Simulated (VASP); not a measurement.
# Sr2SeO (R-3m) in VASP: a series of runs

Runs on Sr2SeO. Level: PBE. Tasks: single point.

Everything below comes from runs of VASP 6.6.1. Logs are shortened: lines on timing, memory, paths and dates and some standing lists are left out, and cuts for length are marked.

## 1. The cell of the first run

The structure is trigonal, space group R-3m (No. 166). Conventional cell: a = 4.262 Å, b = 4.262 Å, c = 20.905 Å, α = 90.00°, β = 90.00°, γ = 120.00°. Sr (site symmetry 3m) has 3 O at 2.98 Å and 3 Se at 3.05 Å within 3.9 Å. Se (site symmetry -3m) has 6 Sr at 3.05 Å within 4.0 Å. Within 3.9 Å of O (site symmetry -3m) lie 6 Sr at 2.98 Å.

## 2. Single point, PBE (S replaced by O, lengths x 0.962, strained)

INCAR reads:

```
SYSTEM = Sr2SeO
PREC = Accurate ; ENCUT = 520
EDIFF = 1E-6 ; ISMEAR = 0
SIGMA = 0.1 ; LREAL = .FALSE.
LASPH = .TRUE. ; NELM = 100
ALGO = Normal ; ISIF = 2
LWAVE = .FALSE. ; LCHARG = .FALSE.
GGA = PE ; NBANDS = 24
```

KPOINTS reads:

```
regular mesh
0
G
  6 6 6
  0 0 0
```

POSCAR reads:

```
Sr2SeO
1.0
    2.1310641366      1.2303704529      6.9682006962
   -2.1310641366      1.2303704529      6.9682006962
    0.0000000000     -2.4607409058      6.9682006962
Sr Se O
2 1 1
Direct
    0.2471840700      0.2471840700      0.2471840700
    0.7528159300      0.7528159300      0.7528159300
    0.0000000000      0.0000000000      0.0000000000
    0.5000000000      0.5000000000      0.5000000000
```

Potentials or basis: VASP PAW PBE potentials, release 64 (Sr_sv, Se, O).

Command:

```
$ cat potpaw_PBE.64/Sr_sv/POTCAR potpaw_PBE.64/Se/POTCAR potpaw_PBE.64/O/POTCAR > POTCAR
$ mpirun -np 1 vasp_std > vasp.out
```

OUTCAR:

```text
SYSTEM = Sr2SeO
   PREC = Accurate
   ENCUT = 520
   EDIFF = 1E-6
   ISMEAR = 0
   LREAL = .FALSE.
   LASPH = .TRUE.
   NELM = 100
   ISIF = 2
   GGA = PE

 ion  position               nearest neighbor table
   1  0.247  0.247  0.247-   4 2.98   4 2.98   4 2.98   3 3.05   3 3.05   3 3.05   2 4.17   2 4.17
                             2 4.17   2 4.36   2 4.36   2 4.36
   2  0.753  0.753  0.753-   4 2.98   4 2.98   4 2.98   3 3.05   3 3.05   3 3.05   1 4.17   1 4.17
                             1 4.17   1 4.36   1 4.36   1 4.36
   3  0.000  0.000  0.000-   2 3.05   1 3.05   2 3.05   2 3.05   1 3.05   1 3.05
   4  0.500  0.500  0.500-   1 2.98   2 2.98   1 2.98   1 2.98   2 2.98   2 2.98

  LATTYP: Found a trigonal (rhomboedric) cell.
 ALAT       =     7.3899300909
 COS(alpha) =     0.8336808041

  Lattice vectors:

 A1 = (   2.1310641366,   1.2303704529,   6.9682006962)
 A2 = (  -2.1310641366,   1.2303704529,   6.9682006962)
 A3 = (   0.0000000000,  -2.4607409058,   6.9682006962)

Analysis of symmetry for initial positions (statically):
=====================================================================
 Subroutine PRICEL returns:
 Original cell was already a primitive cell.

 Routine SETGRP: Setting up the symmetry group for a
 trigonal (rhombohedral) supercell.

 Subroutine GETGRP returns: Found 12 space group operations
 (whereof 12 operations were pure point group operations)
 out of a pool of 12 trial point group operations.

The static configuration has the point symmetry D_3d.

Analysis of symmetry for dynamics (positions and initial velocities):
=====================================================================
 Subroutine PRICEL returns:
 Original cell was already a primitive cell.

 Routine SETGRP: Setting up the symmetry group for a
 trigonal (rhombohedral) supercell.

 Subroutine GETGRP returns: Found 12 space group operations
 (whereof 12 operations were pure point group operations)
 out of a pool of 12 trial point group operations.

The dynamic configuration has the point symmetry D_3d.

 Subroutine INISYM returns: Found 12 space group operations
 (whereof 12 operations are pure point group operations),
 and found     1 'primitive' translations

----------------------------------------------------------------------------------------

                                     Primitive cell

  volume of cell :     109.6237

  direct lattice vectors                    reciprocal lattice vectors
[... 87 lines left out ...]
   LSORBIT =      F    spin-orbit coupling
   LASPH  =      T    aspherical Exc in radial PAW
   ENCUT  =  520.0 eV  38.22 Ry    6.18 a.u.  13.74 13.74 13.74*2*pi/ulx,y,z
   NELM   =    100;   NELMIN=  2; NELMDL= -5     # of ELM steps
   EDIFF  = 0.1E-05   stopping-criterion for ELM
   LREAL  =      F    real-space projection
   EDIFFG = 0.1E-04   stopping-criterion for IOM
   NSW    =      0    number of steps for IOM
   IBRION =     -1    ionic relax: 0-MD 1-quasi-New 2-CG
   NFREE  =      0    steps in history (QN), initial steepest desc. (CG)
   ISIF   =      2    stress and relaxation
   ISYM   =      2    0-nonsym 1-usesym 2-fastsym
   POTIM  = 0.5000    time-step for ionic-motion
   TEBEG  =    0.0;   TEEND  =   0.0 temperature during run
   PSTRESS=    0.0 pullay stress
   NELECT =      32.0000    total number of electrons
   NUPDOWN=      -1.0000    fix difference up-down
   EMIN   =  10.00;   EMAX   =-10.00  energy-range for DOS
   EFERMI =   0.00;   METHOD = LEGACY
   ISMEAR =     0;   SIGMA  =   0.10  broadening in eV -4-tet -1-fermi 0-gaus
   EFERMI_NEDOS =   21; number of points for ismear=-14 and -15
   IALGO  =     38    algorithm
   IMIX   =      4    mixing-type and parameters
     AMIX     =   0.40;   BMIX     =  1.00
     AMIX_MAG =   1.60;   BMIX_MAG =  1.00
  volume/ion in A,a.u.               =      27.41       184.94
  Fermi-wavevector in a.u.,A,eV,Ry     =   1.085984  2.052212 16.046181  1.179361
  Thomas-Fermi vector in A             =   2.222110
   LORBIT       =      0    0 simple, 1 ext, 2 COOP (PROOUT), +10 PAW based schemes
   GGA     = PE    functional components
   LHFCALC =     F    Hartree Fock is set to
   AEXX    =    0.0000 exact exchange contribution
   IVDW    =     0    specifies the selected vdW correction
   LEPSILON=     F    determine dielectric tensor
   LRPA    =     F    only Hartree local field effects (RPA)
 non-spin polarized calculation
 Gauss-broadening in eV      SIGMA  =   0.10
  energy-cutoff  :      520.00
  volume of cell :      109.62
 maximum number of plane-waves:      2972
   NGX = 27   NGY = 27   NGZ = 27

 number of electron      31.9999999 magnetization

 Free energy of the ion-electron system (eV)
  ---------------------------------------------------
  ext. energy  EPLUGINS =         0.00000000
  ---------------------------------------------------
  free energy    TOTEN  =       -20.11781203 eV

  energy without entropy =      -20.11781203  energy(sigma->0) =      -20.11781203

 E-fermi :   1.6789     XC(G=0):  -8.6278

 val. band max:        1.1968535139   @ k =   0.0000   0.0000   0.0000
 cond. band min:       3.4500367276   @ k =   0.0000   0.0000   0.0000
 fundamental gap:      2.2531832137
 Fermi energy:         1.6789056391

 k-point     1 :       0.0000    0.0000    0.0000
  band No.  band energies     occupation
      1     -32.9005      2.00000
      2     -32.8837      2.00000
      3     -15.2240      2.00000
      4     -14.8387      2.00000
      5     -14.8387      2.00000
      6     -14.8253      2.00000
[... 637 lines left out ...]
     23       7.8910      0.00000
     24       8.1168      0.00000

 [... further k-points ...]
[... 5 lines left out ...]
  --------------------------------------------------------------------------------------
  -------------------------------------------------------------------------------------
  Total       -2.8577520     -2.8577520     -2.5661595      0.0000000      0.0000000     -0.0000000
  in kB      -41.7667617    -41.7667617    -37.5050636      0.0000000      0.0000000     -0.0000000
  external PRESSURE =     -40.3461957 kB  Pullay stress =       0.0000000 kB

 VOLUME and BASIS-vectors are now :
 -----------------------------------------------------------------------------
  energy-cutoff  :      520.00
  volume of cell :      109.62
      direct lattice vectors                 reciprocal lattice vectors
     2.131064137  1.230370453  6.968200696     0.234624567  0.135460557  0.047836357
    -2.131064137  1.230370453  6.968200696    -0.234624567  0.135460557  0.047836357
     0.000000000 -2.460740906  6.968200696     0.000000000 -0.270921114  0.047836357

 POSITION                                       TOTAL-FORCE (eV/Angst)
 -----------------------------------------------------------------------------------
      0.00000      0.00000      5.16728         0.000000      0.000000     -1.605461
      0.00000      0.00000     15.73732         0.000000     -0.000000      1.605461
      0.00000      0.00000      0.00000        -0.000000     -0.000000     -0.000000
      0.00000      0.00000     10.45230         0.000000     -0.000000     -0.000000
 -----------------------------------------------------------------------------------
    total drift:                               -0.000000     -0.000000      0.000000

  FREE ENERGIE OF THE ION-ELECTRON SYSTEM (eV)
  ---------------------------------------------------
  free  energy   TOTEN  =       -20.1178120308 eV

  energy  without entropy=      -20.1178120308  energy(sigma->0) =      -20.11781203
```

OSZICAR:

```text
N       E                     dE             d eps       ncg     rms          rms(c)
DAV:   1     0.175639128970E+03    0.17564E+03   -0.15196E+04  1536   0.120E+03
DAV:   2    -0.886872911056E+01   -0.18451E+03   -0.17314E+03  2016   0.262E+02
DAV:   3    -0.224658562542E+02   -0.13597E+02   -0.13498E+02  2384   0.621E+01
DAV:   4    -0.229461963152E+02   -0.48034E+00   -0.47974E+00  2256   0.976E+00
DAV:   5    -0.229539916324E+02   -0.77953E-02   -0.77950E-02  2200   0.119E+00    0.189E+01
DAV:   6    -0.205039588303E+02    0.24500E+01   -0.15183E+01  1800   0.156E+01    0.162E+01
DAV:   7    -0.201399914323E+02    0.36397E+00   -0.20153E+00  1840   0.655E+00    0.101E+01
DAV:   8    -0.201245417010E+02    0.15450E-01   -0.38767E-01  1936   0.423E+00    0.135E+00
DAV:   9    -0.201148522449E+02    0.96895E-02   -0.45519E-02  2064   0.119E+00    0.343E-01
DAV:  10    -0.201175077588E+02   -0.26555E-02   -0.10444E-02  1968   0.489E-01    0.208E-01
DAV:  11    -0.201181548095E+02   -0.64705E-03   -0.71430E-03  2168   0.340E-01    0.184E-01
DAV:  12    -0.201177931127E+02    0.36170E-03   -0.19647E-03  2032   0.196E-01    0.258E-02
DAV:  13    -0.201178039498E+02   -0.10837E-04   -0.10231E-04  1968   0.487E-02    0.173E-02
DAV:  14    -0.201178114507E+02   -0.75009E-05   -0.99464E-06  1760   0.145E-02    0.792E-03
DAV:  15    -0.201178120308E+02   -0.58016E-06   -0.14069E-06  1728   0.591E-03
   1 F= -.20117812E+02 E0= -.20117812E+02  d E =-.331734E-13
```

stdout:

```text
POSCAR found type information on POSCAR SrSeO
 POSCAR found :  3 types and       4 ions
 scaLAPACK will be used
 LDA part: xc-table for (Slater+PW92), standard interpolation
 POSCAR, INCAR and KPOINTS ok, starting setup
 FFT: planning ... GRIDC
 FFT: planning ... GRID_SOFT
 FFT: planning ... GRID
 WAVECAR not read
 entering main loop
```

Wall time 2.3 min (1 thread of Intel Xeon Platinum 8488C (Sapphire Rapids), shared host); peak memory 0.43 GiB.

What came out:

| Item | Value |
| --- | --- |
| Free energy | -20.1178 eV |
| Pressure | -4.0 GPa |
| Largest force | 1.605 eV/Å |
| Band gap on the k mesh | 2.25 eV |

Forces on the atoms (eV/Å):
```
Sr   0.000  0.000 -1.605
Sr   0.000  0.000  1.605
Se   0.000  0.000  0.000
O    0.000  0.000  0.000
```

Stress tensor (GPa, compression positive):
```
-4.18  0.00  0.00
 0.00 -4.18  0.00
 0.00  0.00 -3.75
```

Caveat: the cell differs from its parent crystal (S replaced by O, lengths x 0.962, strained); the pressure is far from zero, so the cell isn’t at rest at this level; forces of over 1 eV/Å act on the atoms, so gaps and moduli don't describe the material at rest. A k mesh can miss the band edges.

## 3. Single point, PBE (S replaced by O, lengths x 0.962, strained)

INCAR reads:

```
  ALGO = Normal
  EDIFF = 1E-6
  ENCUT = 520
  GGA = PE
  ISIF = 2
  ISMEAR = 0
  LASPH = T
  LCHARG = F
  LREAL = F
  LWAVE = F
  NBANDS = 24
  NELM = 100
  PREC = Accurate
  SIGMA = 0.02
```

KPOINTS reads:

```
k-points
0
Gamma
  9 9 9
```

POSCAR is that of step 2.

Potentials or basis: VASP PAW PBE potentials, release 64 (Sr_sv, Se, O).

Command:

```
$ cat potpaw_PBE.64/Sr_sv/POTCAR potpaw_PBE.64/Se/POTCAR potpaw_PBE.64/O/POTCAR > POTCAR
$ mpirun -np 1 vasp_std > vasp.out
```

OUTCAR:

```text
EDIFF = 1E-6
   ENCUT = 520
   GGA = PE
   ISIF = 2
   ISMEAR = 0
   LASPH = T
   LREAL = F
   NELM = 100
   PREC = Accurate

 ion  position               nearest neighbor table
   1  0.247  0.247  0.247-   4 2.98   4 2.98   4 2.98   3 3.05   3 3.05   3 3.05   2 4.17   2 4.17
                             2 4.17   2 4.36   2 4.36   2 4.36
   2  0.753  0.753  0.753-   4 2.98   4 2.98   4 2.98   3 3.05   3 3.05   3 3.05   1 4.17   1 4.17
                             1 4.17   1 4.36   1 4.36   1 4.36
[... 845 lines left out ...]

 [... further k-points ...]
[... 5 lines left out ...]
  --------------------------------------------------------------------------------------
  -------------------------------------------------------------------------------------
  Total       -2.8588567     -2.8588567     -2.5641940      0.0000000      0.0000000      0.0000000
  in kB      -41.7829069    -41.7829069    -37.4763379      0.0000000      0.0000000      0.0000000
  external PRESSURE =     -40.3473839 kB  Pullay stress =       0.0000000 kB

 VOLUME and BASIS-vectors are now :
 -----------------------------------------------------------------------------
  energy-cutoff  :      520.00
  volume of cell :      109.62
      direct lattice vectors                 reciprocal lattice vectors
     2.131064137  1.230370453  6.968200696     0.234624567  0.135460557  0.047836357
    -2.131064137  1.230370453  6.968200696    -0.234624567  0.135460557  0.047836357
     0.000000000 -2.460740906  6.968200696     0.000000000 -0.270921114  0.047836357

 POSITION                                       TOTAL-FORCE (eV/Angst)
 -----------------------------------------------------------------------------------
      0.00000      0.00000      5.16728         0.000000      0.000000     -1.605730
      0.00000      0.00000     15.73732         0.000000     -0.000000      1.605730
      0.00000      0.00000      0.00000         0.000000      0.000000     -0.000000
      0.00000      0.00000     10.45230        -0.000000     -0.000000     -0.000000
 -----------------------------------------------------------------------------------
    total drift:                               -0.000000     -0.000000      0.000000

  FREE ENERGIE OF THE ION-ELECTRON SYSTEM (eV)
  ---------------------------------------------------
  free  energy   TOTEN  =       -20.1181369538 eV

  energy  without entropy=      -20.1181369538  energy(sigma->0) =      -20.11813695
```

OSZICAR:

```text
N       E                     dE             d eps       ncg     rms          rms(c)
DAV:   1     0.175236712540E+03    0.17524E+03   -0.15136E+04  4080   0.120E+03
DAV:   2    -0.912404762305E+01   -0.18436E+03   -0.17320E+03  5368   0.263E+02
DAV:   3    -0.224803526959E+02   -0.13356E+02   -0.13266E+02  6344   0.616E+01
DAV:   4    -0.229478190368E+02   -0.46747E+00   -0.46692E+00  5936   0.961E+00
DAV:   5    -0.229540907692E+02   -0.62717E-02   -0.62714E-02  5864   0.116E+00    0.189E+01
DAV:   6    -0.205085474622E+02    0.24455E+01   -0.15235E+01  4784   0.156E+01    0.162E+01
DAV:   7    -0.201408526072E+02    0.36769E+00   -0.20126E+00  4968   0.659E+00    0.101E+01
DAV:   8    -0.201252600014E+02    0.15593E-01   -0.38708E-01  5152   0.424E+00    0.134E+00
DAV:   9    -0.201151524324E+02    0.10108E-01   -0.45340E-02  5448   0.119E+00    0.340E-01
DAV:  10    -0.201178243929E+02   -0.26720E-02   -0.10516E-02  5296   0.491E-01    0.211E-01
DAV:  11    -0.201184853795E+02   -0.66099E-03   -0.71388E-03  5912   0.341E-01    0.186E-01
DAV:  12    -0.201181187752E+02    0.36660E-03   -0.20030E-03  5320   0.198E-01    0.264E-02
DAV:  13    -0.201181287577E+02   -0.99825E-05   -0.10369E-04  5288   0.497E-02    0.169E-02
DAV:  14    -0.201181362332E+02   -0.74756E-05   -0.10038E-05  4960   0.147E-02    0.716E-03
DAV:  15    -0.201181369538E+02   -0.72051E-06   -0.12791E-06  4648   0.558E-03
   1 F= -.20118137E+02 E0= -.20118137E+02  d E =-.752720E-16
```

Run time: 6.2 min. Hardware: 1 thread of Intel Xeon Platinum 8488C (Sapphire Rapids), shared host; peak memory 0.57 GiB.

What came out:

```
Free energy            : -20.1181 eV
Pressure               : -4.0 GPa
Largest force          : 1.606 eV/Å
Band gap on the k mesh : 2.25 eV
```

Forces in eV/Å, atoms in the order of the input:
```
Sr   0.000  0.000 -1.606
Sr   0.000  0.000  1.606
Se   0.000  0.000  0.000
O    0.000  0.000  0.000
```

Levels at points of the mesh, in eV from the valence-band top:
```csv
k point,band 13,band 14,band 15,band 16,band 17,band 18,band 19,band 20
"(0.00, 0.00, 0.00)",-1.04,-0.01,-0.01,0.00,2.25,4.01,4.33,4.33
```

Caveat: the cell differs from its parent crystal (S replaced by O, lengths x 0.962, strained); the pressure is far from zero, so the cell isn’t at rest at this level; forces of over 1 eV/Å act on the atoms, so gaps and moduli don't describe the material at rest. A k mesh can miss the band edges.
